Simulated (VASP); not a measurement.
# CuF2 (P2_1/c) in VASP: notebook, part 2 of 2

VASP 6.6.1.

**3. Single point, PBE, collinear spin, typed start**

This run uses another cell than the first one, of 12.41 Å³/atom, 1.084 times its volume.

The input, INCAR:

```
SYSTEM = CuF2
ALGO = Fast
EDIFF = 1E-7
ENCUT = 520
GGA = PE
ISIF = 2
ISMEAR = 0
ISPIN = 2
LASPH = .TRUE.
LCHARG = .TRUE.
LELF = .TRUE.
LMAXMIX = 4
LORBIT = 11
LREAL = .FALSE.
LVHAR = .TRUE.
LWAVE = .FALSE.
MAGMOM = 1 -1 -1 1 0 0 0 0 0 0 0 0
NBANDS = 66
NELM = 150
PREC = Accurate
SIGMA = 0.02
```

The input, KPOINTS:

```
k-points
0
G
  4 6 5
  0 0 0
```

The input, POSCAR:

```
CuF2
1.0
    6.9014301497      0.0000000000      0.1999194910
    0.0000000000      4.6183769102      0.0000000000
   -2.7593309188      0.0000000000      4.5920821938
Cu F
4 8
Direct
    0.0000000000      0.0000000000      0.0000000000
    0.5000000000      0.0000000000      0.0000000000
    0.0000000000      0.5000000000      0.5000000000
    0.5000000000      0.5000000000      0.5000000000
    0.1176502992      0.2965369036      0.2895938947
    0.6176487321      0.2965370442      0.2895933855
    0.3823497008      0.7965369036      0.2104061053
    0.8823512679      0.7965370442      0.2104066145
    0.3823512679      0.7034629558      0.7104066145
    0.8823497008      0.7034630964      0.7104061053
    0.1176487321      0.2034629558      0.7895933855
    0.6176502992      0.2034630964      0.7895938947
```

Potentials or basis: VASP PAW PBE potentials, release 64 (Cu, F).

The run is started by

```console
cat potpaw_PBE.64/Cu/POTCAR potpaw_PBE.64/F/POTCAR > POTCAR
mpirun -np 1 vasp_std > vasp.out
```

OUTCAR:

```text
SYSTEM = CuF2
   EDIFF = 1E-7
   ENCUT = 520
   GGA = PE
   ISIF = 2
   ISMEAR = 0
   ISPIN = 2
   LASPH = .TRUE.
   LORBIT = 11
   LREAL = .FALSE.
   NELM = 150
   PREC = Accurate

 ion  position               nearest neighbor table
   1  0.000  0.000  0.000-   5 1.93  10 1.93   8 1.93  11 1.93
   2  0.500  0.000  0.000-   6 1.93   9 1.93   7 1.93  12 1.93
   3  0.000  0.500  0.500-   8 1.93  11 1.93  10 1.93   5 1.93
   4  0.500  0.500  0.500-   7 1.93  12 1.93   9 1.93   6 1.93
   5  0.118  0.297  0.290-   1 1.93   3 1.93
   6  0.618  0.297  0.290-   2 1.93   4 1.93
   7  0.382  0.797  0.210-   4 1.93   2 1.93
   8  0.882  0.797  0.210-   3 1.93   1 1.93
   9  0.382  0.703  0.710-   2 1.93   4 1.93
  10  0.882  0.703  0.710-   1 1.93   3 1.93
  11  0.118  0.203  0.790-   3 1.93   1 1.93
  12  0.618  0.203  0.790-   4 1.93   2 1.93
[... 9 lines left out ...]
 A1 = (  -2.7593309188,   0.0000000000,   4.5920821938)
 A2 = (   0.0000000000,   4.6183769102,   0.0000000000)
 A3 = (  -4.1420992309,   0.0000000000,  -4.7920016848)

Analysis of symmetry for initial positions (statically):
=====================================================================
 Subroutine PRICEL returns following result:

  LATTYP: Found a simple monoclinic cell.
 ALAT       =     3.4521625800
 B/A-ratio  =     1.3378213810
[... 3394 lines left out ...]
      0.00000      0.00000      0.00000         0.000000     -0.000000      0.000000
      3.45072      0.00000      0.09996        -0.000000     -0.000000     -0.000000
     -1.37967      2.30919      2.29604        -0.000000     -0.000000      0.000000
      2.07105      2.30919      2.39600         0.000000     -0.000000     -0.000000
      0.01287      1.36952      1.35336         0.044475      0.013345      0.012359
      3.46358      1.36952      1.45332         0.044475      0.013345      0.012359
      2.05818      3.67871      1.04264        -0.044475      0.013345     -0.012359
      5.50890      3.67871      1.14260        -0.044475      0.013345     -0.012359
      0.67852      3.24886      3.33869        -0.044475     -0.013345     -0.012359
      4.12923      3.24886      3.43864        -0.044475     -0.013345     -0.012359
     -1.36680      0.93967      3.64940         0.044475     -0.013345      0.012359
      2.08392      0.93967      3.74936         0.044475     -0.013345      0.012359
 -----------------------------------------------------------------------------------
    total drift:                               -0.000000     -0.000000      0.000000

  FREE ENERGIE OF THE ION-ELECTRON SYSTEM (eV)
  ---------------------------------------------------
  free  energy   TOTEN  =       -47.6954754846 eV

  energy  without entropy=      -47.6954754846  energy(sigma->0) =      -47.69547548

 total charge

# of ion       s       p       d       tot
------------------------------------------
    1        0.293   0.309   9.067   9.669
    2        0.293   0.309   9.067   9.669
    3        0.293   0.309   9.067   9.669
    4        0.293   0.309   9.067   9.669
    5        1.737   4.334   0.000   6.071
    6        1.737   4.334   0.000   6.071
    7        1.737   4.334   0.000   6.071
    8        1.737   4.334   0.000   6.071
    9        1.737   4.334   0.000   6.071
   10        1.737   4.334   0.000   6.071
   11        1.737   4.334   0.000   6.071
   12        1.737   4.334   0.000   6.071
--------------------------------------------------
tot         15.068  35.907  36.270  87.244

 magnetization (x)

# of ion       s       p       d       tot
------------------------------------------
    1       -0.006  -0.004   0.623   0.613
    2        0.006   0.004  -0.623  -0.613
    3        0.006   0.004  -0.623  -0.613
    4       -0.006  -0.004   0.623   0.613
    5       -0.000  -0.001   0.000  -0.001
    6        0.000   0.001   0.000   0.001
    7       -0.000  -0.001   0.000  -0.001
    8        0.000   0.001   0.000   0.001
    9        0.000   0.001   0.000   0.001
   10       -0.000  -0.001   0.000  -0.001
   11        0.000   0.001   0.000   0.001
   12       -0.000  -0.001   0.000  -0.001
--------------------------------------------------
tot          0.000   0.000   0.000   0.000
```

Wall time 15 min (1 thread of Intel Xeon Platinum 8559C (Emerald Rapids), shared host); peak memory 0.7 GiB.

Results:

* Free energy: -47.6955 eV
* Pressure: 0.2 GPa
* Largest force: 0.048 eV/Å
* Band gap on the k mesh: 0.73 eV
* Net moment: 0.00 μB per cell
* Site moments: Cu +0.61, -0.61; F -0.00, +0.00 μB
* Valence electrons inside the program's atomic spheres: Cu 9.67; F 6.07

Forces in eV/Å, atoms in the order of the input:
```
Cu   0.000  0.000  0.000
Cu   0.000  0.000  0.000
Cu   0.000  0.000  0.000
Cu   0.000  0.000  0.000
F    0.044  0.013  0.012
F    0.044  0.013  0.012
F   -0.044  0.013 -0.012
F   -0.044  0.013 -0.012
F   -0.044 -0.013 -0.012
F   -0.044 -0.013 -0.012
F    0.044 -0.013  0.012
F    0.044 -0.013  0.012
```

Stress tensor (GPa, compression positive):
```
 0.04  0.00 -0.39
 0.00  0.33  0.00
-0.39  0.00  0.31
```

Caveat: an odd mesh through Γ misses points on the zone boundary, where band edges often lie.
